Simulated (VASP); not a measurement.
# RbMnF3 (P4/mmm) in VASP: a series of runs

RbMnF3 is run at these levels: PBEsol; tasks: single point.

Everything below comes from runs of VASP 6.6.1. Logs are shortened: lines on timing, memory, paths and dates and some standing lists are left out, and cuts for length are marked.

**1. The cell of the first run**

It takes space group P4/mmm (No. 123, tetragonal). The conventional cell has a = 4.192 Å, b = 4.192 Å, c = 4.350 Å, α = 90.00°, β = 90.00°, γ = 90.00°. Within 3.9 Å of Rb (site symmetry 4/mmm) lie 12 F at 2.96 to 3.02 Å and 8 Mn at 3.68 Å. Within 2.8 Å of Mn (site symmetry 4/mmm) lie 6 F at 2.10 to 2.17 Å. Within 2.8 Å of F (site symmetry mmm) lie 2 Mn at 2.10 Å. Within 3.1 Å of F (site symmetry 4/mmm) lie 2 Mn at 2.17 Å and 4 Rb at 2.96 Å and 8 F at 3.02 Å.

**2. Single point, PBEsol, collinear spin, ferromagnetic start (uniaxial strain along a: +3.0 %)**

INCAR reads:

```
ALGO = Normal
EDIFF = 1E-7
ENCUT = 520
GGA = PS
ISIF = 2
ISMEAR = 0
ISPIN = 2
LASPH = True
LCHARG = False
LMAXMIX = 4
LORBIT = 11
LREAL = False
LWAVE = False
MAGMOM = 0 4.58 0 0 0
NBANDS = 34
NELM = 150
PREC = Accurate
SIGMA = 0.02
```

KPOINTS reads:

```
k-points
0
Gamma
  6 6 6
```

POSCAR reads:

```
RbMnF3
1.0
    4.3499846151      0.0000000000      0.0000000000
    0.0000000000      4.1916113888      0.0000000000
    0.0000000000      0.0000000000      4.1916113888
Rb Mn F
1 1 3
Direct
    0.0000000000      0.0000000000      0.0000000000
    0.5000000000      0.5000000000      0.5000000000
    0.5000000000      0.0000000000      0.5000000000
    0.5000000000      0.5000000000      0.0000000000
    0.0000000000      0.5000000000      0.5000000000
```

Potentials or basis: VASP PAW PBE potentials, release 64 (Rb_sv, Mn_pv, F).

Started as:

```console
cat potpaw_PBE.64/Rb_sv/POTCAR potpaw_PBE.64/Mn_pv/POTCAR potpaw_PBE.64/F/POTCAR > POTCAR
mpirun -np 1 vasp_std > vasp.out
```

OUTCAR:

```text
EDIFF = 1E-7
   ENCUT = 520
   GGA = PS
   ISIF = 2
   ISMEAR = 0
   ISPIN = 2
   LASPH = True
   LORBIT = 11
   LREAL = False
   NELM = 150
   PREC = Accurate

 ion  position               nearest neighbor table
   1  0.000  0.000  0.000-   5 2.96   5 2.96   5 2.96   5 2.96   4 3.02   4 3.02   3 3.02   3 3.02
                             3 3.02   4 3.02   3 3.02   4 3.02   2 3.68   2 3.68   2 3.68   2 3.68
   2  0.500  0.500  0.500-   3 2.10   4 2.10   4 2.10   3 2.10   5 2.17   5 2.17   1 3.68   1 3.68
                             1 3.68   1 3.68   1 3.68   1 3.68   1 3.68   1 3.68
   3  0.500  0.000  0.500-   2 2.10   2 2.10   1 3.02   1 3.02   1 3.02   1 3.02
   4  0.500  0.500  0.000-   2 2.10   2 2.10   1 3.02   1 3.02   1 3.02   1 3.02
   5  0.000  0.500  0.500-   2 2.17   2 2.17   1 2.96   1 2.96   1 2.96   1 2.96

  LATTYP: Found a simple tetragonal cell.
 ALAT       =     4.1916113888
 C/A-ratio  =     1.0377833753

  Lattice vectors:

 A1 = (   0.0000000000,   4.1916113888,   0.0000000000)
 A2 = (   0.0000000000,   0.0000000000,   4.1916113888)
 A3 = (   4.3499846151,   0.0000000000,   0.0000000000)

Analysis of symmetry for initial positions (statically):
=====================================================================
 Subroutine PRICEL returns:
 Original cell was already a primitive cell.

 Routine SETGRP: Setting up the symmetry group for a
 simple tetragonal supercell.

 Subroutine GETGRP returns: Found 16 space group operations
 (whereof 16 operations were pure point group operations)
 out of a pool of 16 trial point group operations.

The static configuration has the point symmetry D_4h.

Analysis of symmetry for dynamics (positions and initial velocities):
=====================================================================
 Subroutine PRICEL returns:
 Original cell was already a primitive cell.

 Routine SETGRP: Setting up the symmetry group for a
 simple tetragonal supercell.

 Subroutine GETGRP returns: Found 16 space group operations
 (whereof 16 operations were pure point group operations)
 out of a pool of 16 trial point group operations.

The dynamic configuration has the point symmetry D_4h.

Analysis of structural, dynamic, and magnetic symmetry:
=====================================================================
 Subroutine PRICEL returns:
 Original cell was already a primitive cell.

 Routine SETGRP: Setting up the symmetry group for a
 simple tetragonal supercell.

 Subroutine GETGRP returns: Found 16 space group operations
 (whereof 16 operations were pure point group operations)
 out of a pool of 16 trial point group operations.

The overall configuration has the point symmetry D_4h.

 Subroutine INISYM returns: Found 16 space group operations
 (whereof 16 operations are pure point group operations),
 and found     1 'primitive' translations

----------------------------------------------------------------------------------------

                                     Primitive cell

  volume of cell :      76.4275

  direct lattice vectors                    reciprocal lattice vectors
     4.349984615  0.000000000  0.000000000     0.229885871  0.000000000  0.000000000
     0.000000000  4.191611389  0.000000000     0.000000000  0.238571735  0.000000000
     0.000000000  0.000000000  4.191611389     0.000000000  0.000000000  0.238571735

  length of vectors
     4.349984615  4.191611389  4.191611389     0.229885871  0.238571735  0.238571735

  position of ions in fractional coordinates (direct lattice)
     0.000000000  0.000000000  0.000000000
     0.500000000  0.500000000  0.500000000
     0.500000000  0.000000000  0.500000000
     0.500000000  0.500000000  0.000000000
     0.000000000  0.500000000  0.500000000

  ion indices of the primitive-cell ions
   primitive index   ion index
                 1           1
                 2           2
                 3           3
                 4           4
                 5           5

----------------------------------------------------------------------------------------

 KPOINTS: k-points

[... 26 lines left out ...]
  0.333333  0.000000  0.000000      2.000000
  0.500000  0.000000  0.000000      1.000000
  0.000000  0.166667  0.000000      4.000000
  0.166667  0.166667  0.000000      8.000000
[... 16 lines left out ...]
  0.333333  0.333333  0.166667     16.000000
  0.500000  0.333333  0.166667      8.000000
 [... further k-points ...]
   k-points           NKPTS =     40   k-points in BZ     NKDIM =     40   number of bands    NBANDS=     34
   number of dos      NEDOS =    301   number of ions     NIONS =      5
   total plane-waves  NPLWV =  32768
   dimension x,y,z NGX =    32 NGY =   32 NGZ =   32
   dimension x,y,z NGXF=    64 NGYF=   64 NGZF=   64
   ions per type =               1   1   3
   NGX,Y,Z   is equivalent  to a cutoff of  12.23, 12.69, 12.69 a.u.
   NGXF,Y,Z  is equivalent  to a cutoff of  24.46, 25.38, 25.38 a.u.
 SYSTEM =  unknown system
   PREC   = accura    normal or accurate (medium, high low for compatibility)
   ISTART =      0    job   : 0-new  1-cont  2-samecut
   ICHARG =      2    charge: 1-file 2-atom 10-const
   ISPIN  =      2    spin polarized calculation?
   LNONCOLLINEAR =      F non collinear calculations
   LSORBIT =      F    spin-orbit coupling
   LASPH  =      T    aspherical Exc in radial PAW
   ENCUT  =  520.0 eV  38.22 Ry    6.18 a.u.   8.09  7.79  7.79*2*pi/ulx,y,z
   NELM   =    150;   NELMIN=  2; NELMDL= -5     # of ELM steps
   EDIFF  = 0.1E-06   stopping-criterion for ELM
   LREAL  =      F    real-space projection
   EDIFFG = 0.1E-05   stopping-criterion for IOM
   NSW    =      0    number of steps for IOM
   IBRION =     -1    ionic relax: 0-MD 1-quasi-New 2-CG
   NFREE  =      0    steps in history (QN), initial steepest desc. (CG)
   ISIF   =      2    stress and relaxation
   ISYM   =      2    0-nonsym 1-usesym 2-fastsym
   POTIM  = 0.5000    time-step for ionic-motion
   TEBEG  =    0.0;   TEEND  =   0.0 temperature during run
   PSTRESS=    0.0 pullay stress
   NELECT =      43.0000    total number of electrons
   NUPDOWN=      -1.0000    fix difference up-down
   EMIN   =  10.00;   EMAX   =-10.00  energy-range for DOS
   EFERMI =   0.00;   METHOD = LEGACY
   ISMEAR =     0;   SIGMA  =   0.02  broadening in eV -4-tet -1-fermi 0-gaus
   EFERMI_NEDOS =   21; number of points for ismear=-14 and -15
   IALGO  =     38    algorithm
   IMIX   =      4    mixing-type and parameters
     AMIX     =   0.40;   BMIX     =  1.00
     AMIX_MAG =   1.60;   BMIX_MAG =  1.00
  volume/ion in A,a.u.               =      15.29       103.15
  Fermi-wavevector in a.u.,A,eV,Ry     =   1.351495  2.553955 24.851563  1.826538
  Thomas-Fermi vector in A             =   2.478912
   LORBIT       =     11    0 simple, 1 ext, 2 COOP (PROOUT), +10 PAW based schemes
   GGA     = PS    functional components
   LHFCALC =     F    Hartree Fock is set to
   AEXX    =    0.0000 exact exchange contribution
   IVDW    =     0    specifies the selected vdW correction
   LEPSILON=     F    determine dielectric tensor
   LRPA    =     F    only Hartree local field effects (RPA)
 spin polarized calculation
 Gauss-broadening in eV      SIGMA  =   0.02
  energy-cutoff  :      520.00
  volume of cell :       76.43
 maximum number of plane-waves:      2088
   NGX = 17   NGY = 15   NGZ = 15

 number of electron      42.9999986 magnetization       5.0000017

 Free energy of the ion-electron system (eV)
  ---------------------------------------------------
  ext. energy  EPLUGINS =         0.00000000
  ---------------------------------------------------
  free energy    TOTEN  =       -29.13898802 eV

  energy without entropy =      -29.13898802  energy(sigma->0) =      -29.13898802

 E-fermi :   3.1327     XC(G=0):  -9.7943

 val. band max:        3.0012645162   @ k =   0.3333   0.5000   0.5000
 cond. band min:       4.2581333468   @ k =   0.0000   0.0000   0.0000
 fundamental gap:      1.2568688306
 Fermi energy:         3.1327309601

 spin component 1

 k-point     1 :       0.0000    0.0000    0.0000
  band No.  band energies     occupation
      1     -47.2717      1.00000
      2     -47.2450      1.00000
      3     -47.2450      1.00000
      4     -23.8797      1.00000
      5     -21.3215      1.00000
      6     -21.0186      1.00000
[... 853 lines left out ...]
     32      12.3286      0.00000
     33      13.1090      0.00000

 [... further k-points ...]

 spin component 2

 k-point     1 :       0.0000    0.0000    0.0000
  band No.  band energies     occupation
      1     -42.3888      1.00000
      2     -42.3572      1.00000
      3     -42.3572      1.00000
      4     -23.8759      1.00000
      5     -21.1626      1.00000
      6     -20.8643      1.00000
[... 853 lines left out ...]
     32      13.0654      0.00000
     33      13.6244      0.00000

 [... further k-points ...]

 [bands above 33 left out]

------------------------ aborting loop because EDIFF is reached ----------------------------------------

  FORCE on cell =-STRESS in cart. coord.  units (eV):
  Direction    XX          YY          ZZ          XY          YZ          ZX
  --------------------------------------------------------------------------------------
  -------------------------------------------------------------------------------------
  Total       -1.1737881     -0.0282313     -0.0282313      0.0000000      0.0000000      0.0000000
  in kB      -24.6065391     -0.5918233     -0.5918233      0.0000000      0.0000000      0.0000000
  external PRESSURE =      -8.5967285 kB  Pullay stress =       0.0000000 kB

 VOLUME and BASIS-vectors are now :
 -----------------------------------------------------------------------------
  energy-cutoff  :      520.00
  volume of cell :       76.43
      direct lattice vectors                 reciprocal lattice vectors
     4.349984615  0.000000000  0.000000000     0.229885871  0.000000000  0.000000000
     0.000000000  4.191611389  0.000000000     0.000000000  0.238571735  0.000000000
     0.000000000  0.000000000  4.191611389     0.000000000  0.000000000  0.238571735

 POSITION                                       TOTAL-FORCE (eV/Angst)
 -----------------------------------------------------------------------------------
      0.00000      0.00000      0.00000         0.000000      0.000000      0.000000
      2.17499      2.09581      2.09581         0.000000      0.000000      0.000000
      2.17499      0.00000      2.09581         0.000000      0.000000      0.000000
      2.17499      2.09581      0.00000         0.000000      0.000000      0.000000
      0.00000      2.09581      2.09581         0.000000      0.000000      0.000000
 -----------------------------------------------------------------------------------
    total drift:                                0.000000     -0.000000     -0.000000

  FREE ENERGIE OF THE ION-ELECTRON SYSTEM (eV)
  ---------------------------------------------------
  free  energy   TOTEN  =       -29.1389880193 eV

  energy  without entropy=      -29.1389880193  energy(sigma->0) =      -29.13898802

 total charge

# of ion       s       p       d       tot
------------------------------------------
    1        1.935   5.358   0.022   7.315
    2        0.173   6.156   4.953  11.283
    3        1.731   4.348   0.000   6.079
    4        1.731   4.348   0.000   6.079
    5        1.731   4.337   0.000   6.068
--------------------------------------------------
tot          7.301  24.547   4.976  36.824

 magnetization (x)

# of ion       s       p       d       tot
------------------------------------------
    1       -0.000   0.000   0.000   0.001
    2        0.027   0.025   4.515   4.567
    3        0.006   0.060   0.000   0.066
    4        0.006   0.060   0.000   0.066
    5        0.006   0.055   0.000   0.061
--------------------------------------------------
tot          0.045   0.199   4.515   4.759
```

Run time: 3.6 min. Hardware: 1 thread of Intel Xeon 8259CL, shared host; peak memory 0.3 GiB.

What came out:

```
Free energy                                           : -29.1390 eV
Pressure                                              : -0.9 GPa
Band gap on the k mesh                                : 1.26 eV (least direct gap 1.95 eV)
Net moment                                            : 5.00 μB per cell
Site moments                                          : Rb +0.00; Mn +4.57; F +0.07, +0.06 (each value once) μB
Valence electrons inside the program's atomic spheres : Rb 7.32; Mn 11.28; F 6.08, 6.07 (each value once)
```

Stress tensor (GPa, compression positive):
```
-2.46  0.00  0.00
 0.00 -0.06  0.00
 0.00  0.00 -0.06
```

Caveat: the cell differs from its parent crystal (uniaxial strain along a: +3.0 %); the PAW data sets were made with another functional, which shifts forces and pressure a little; a cell with one magnetic atom can't hold antiferromagnetic order, which such compounds often take. A k mesh can miss the band edges.

**3. Single point, PBEsol, collinear spin, ferromagnetic start (uniaxial strain along a: +4.5 %, then relaxed in part)**

INCAR reads:

```
PREC     = Accurate       # precision mode
ENCUT    = 520            # plane-wave cutoff, eV
EDIFF    = 1E-6           # SCF threshold, eV
ISMEAR   = 0              # smearing method
SIGMA    = 0.02           # smearing width, eV
LREAL    = F              # projectors in reciprocal space
LASPH    = T              # aspherical terms in the spheres
NELM     = 150            # most SCF steps
ALGO     = Normal         # electronic algorithm
ISIF     = 2              # what is computed and relaxed
LWAVE    = F              # write WAVECAR
LCHARG   = F              # write CHGCAR
ISPIN    = 2              # spin polarisation
MAGMOM   = 0 4.58 0 0 0   # initial moments
LORBIT   = 11             # projections on sites
LMAXMIX  = 4              # l up to which the mixer works
GGA      = PS             # functional
NBANDS   = 34             # bands
```

KPOINTS reads:

```
Automatic mesh
0
Gamma
  6 6 6
```

POSCAR, as its differences from that of step 2:

```diff
@@ -2,5 +2,5 @@
 1.0
-    4.3499846151      0.0000000000      0.0000000000
-    0.0000000000      4.1916113888      0.0000000000
-    0.0000000000      0.0000000000      4.1916113888
+    4.4133339056      0.0000000000      0.0000000000
+    0.0000000000      4.1738244945      0.0000000000
+    0.0000000000      0.0000000000      4.1738244945
 Rb Mn F
```

Potentials or basis: VASP PAW PBE potentials, release 64 (Rb_sv, Mn_pv, F).

Started as:

```console
cat potpaw_PBE.64/Rb_sv/POTCAR potpaw_PBE.64/Mn_pv/POTCAR potpaw_PBE.64/F/POTCAR > POTCAR
mpirun -np 1 vasp_std > vasp.out
```

Run time: 4.5 min. Hardware: 1 thread of Intel Xeon 8259CL, shared host; peak memory 0.32 GiB.

It converged, with:

| Quantity | Value |
| --- | --- |
| Free energy | -29.1194 eV |
| Pressure | -1.1 GPa |
| Band gap on the k mesh | 1.19 eV (least direct gap 1.90 eV) |
| Net moment | 5.00 μB per cell |
| Site moments | Rb +0.00; Mn +4.57; F +0.07, +0.06 (each value once) μB |
| Valence electrons inside the program's atomic spheres | Rb 7.32; Mn 11.28; F 6.08, 6.06 (each value once) |

Stress tensor (GPa, compression positive):
```
-3.37  0.00  0.00
 0.00  0.05  0.00
 0.00  0.00  0.05
```

Levels at points of the mesh, in eV from the valence-band top:
Spin up:
```
           k point  band 22  band 23  band 24  band 25  band 26  band 27
(0.00, 0.00, 0.00)    -2.86    -2.37    -2.19     1.19     4.76     4.99
(0.50, 0.00, 0.00)    -2.43    -2.18    -1.42     3.98     4.27     5.57
(0.00, 0.50, 0.00)    -2.26    -2.23    -1.24     4.37     4.46     5.93
(0.50, 0.50, 0.00)    -2.07    -1.83    -0.36     4.74     6.19     6.61
(0.00, 0.50, 0.50)    -2.03    -1.93     0.00     4.97     6.41     6.91
(0.50, 0.50, 0.50)    -1.91    -0.48     0.00     4.66     4.70     4.70
```
Spin down:
```csv
k point,band 16,band 17,band 18,band 19,band 20,band 21,band 22,band 23
"(0.00, 0.00, 0.00)",-5.12,-4.88,-4.79,-4.79,1.35,1.35,1.39,1.75
"(0.50, 0.00, 0.00)",-5.16,-5.16,-5.05,-5.05,1.44,1.76,1.76,2.24
"(0.00, 0.50, 0.00)",-5.47,-5.24,-5.08,-5.00,1.43,1.92,1.93,2.07
"(0.50, 0.50, 0.00)",-5.33,-5.33,-5.31,-4.65,1.75,1.91,2.14,2.40
"(0.00, 0.50, 0.50)",-5.72,-4.93,-4.93,-4.69,1.90,1.90,2.13,2.28
"(0.50, 0.50, 0.50)",-5.75,-4.68,-4.60,-4.60,2.17,2.17,2.29,3.44
```

Caveat: the cell differs from its parent crystal (uniaxial strain along a: +4.5 %, then relaxed in part); the PAW data sets were made with another functional, which shifts forces and pressure a little; a cell with one magnetic atom can't hold antiferromagnetic order, which such compounds often take.

**4. Single point, PBEsol, collinear spin, ferromagnetic start**

This run uses another cell than the first one, of 15.38 Å³/atom.

INCAR reads:

```
SYSTEM = RbMnF3
PREC = Accurate
ENCUT = 520
EDIFF = 1E-6
ISMEAR = 0
SIGMA = 0.02
LREAL = .FALSE.
LASPH = .TRUE.
NELM = 150
ALGO = Normal
ISIF = 2
LWAVE = .FALSE.
LCHARG = .FALSE.
ISPIN = 2
MAGMOM = 0 4.55 0 0 0
LORBIT = 11
LMAXMIX = 4
GGA = PS
NBANDS = 34
```

KPOINTS reads:

```
Automatic mesh
0
G
  6 6 6
  0 0 0
```

POSCAR is that of step 3.

Started as:

```console
cat potpaw_PBE.64/Rb_sv/POTCAR potpaw_PBE.64/Mn_pv/POTCAR potpaw_PBE.64/F/POTCAR > POTCAR
mpirun -np 1 vasp_std > vasp.out
```

It took 4.8 min on 1 thread of Intel Xeon 8259CL, shared host; peak memory 0.32 GiB.

Results (log left out):

```
Free energy                                           : -29.1194 eV
Pressure                                              : -1.1 GPa
Band gap on the k mesh                                : 1.19 eV (least direct gap 1.90 eV)
Net moment                                            : 5.00 μB per cell
Site moments                                          : Rb +0.00; Mn +4.57; F +0.07, +0.06 (each value once) μB
Valence electrons inside the program's atomic spheres : Rb 7.32; Mn 11.28; F 6.08, 6.06 (each value once)
```

Stress tensor (GPa, compression positive):
```
-3.37  0.00  0.00
 0.00  0.05  0.00
 0.00  0.00  0.05
```

Levels at points of the mesh, in eV from the valence-band top:
Spin up:
```tsv
k point	band 22	band 23	band 24	band 25	band 26	band 27
(0.00, 0.00, 0.00)	-2.86	-2.37	-2.19	1.19	4.76	4.99
(0.50, 0.00, 0.00)	-2.43	-2.18	-1.42	3.98	4.27	5.57
(0.00, 0.50, 0.00)	-2.26	-2.23	-1.24	4.37	4.46	5.93
(0.50, 0.50, 0.00)	-2.07	-1.83	-0.36	4.74	6.19	6.61
(0.00, 0.50, 0.50)	-2.03	-1.93	0.00	4.97	6.41	6.91
(0.50, 0.50, 0.50)	-1.91	-0.48	0.00	4.66	4.70	4.70
```
Spin down:
| k point | band 17 | band 18 | band 19 | band 20 | band 21 | band 22 |
| --- | --- | --- | --- | --- | --- | --- |
| (0.00, 0.00, 0.00) | -4.88 | -4.79 | -4.79 | 1.35 | 1.35 | 1.39 |
| (0.50, 0.00, 0.00) | -5.16 | -5.05 | -5.05 | 1.44 | 1.76 | 1.76 |
| (0.00, 0.50, 0.00) | -5.24 | -5.08 | -5.00 | 1.43 | 1.92 | 1.93 |
| (0.50, 0.50, 0.00) | -5.33 | -5.31 | -4.65 | 1.75 | 1.91 | 2.14 |
| (0.00, 0.50, 0.50) | -4.93 | -4.93 | -4.69 | 1.90 | 1.90 | 2.13 |
| (0.50, 0.50, 0.50) | -4.68 | -4.60 | -4.60 | 2.17 | 2.17 | 2.29 |

Caveat: the PAW data sets were made with another functional, which shifts forces and pressure a little; a cell with one magnetic atom can't hold antiferromagnetic order, which such compounds often take. A k mesh can miss the band edges.

(Part 1 of 2 ends here.)
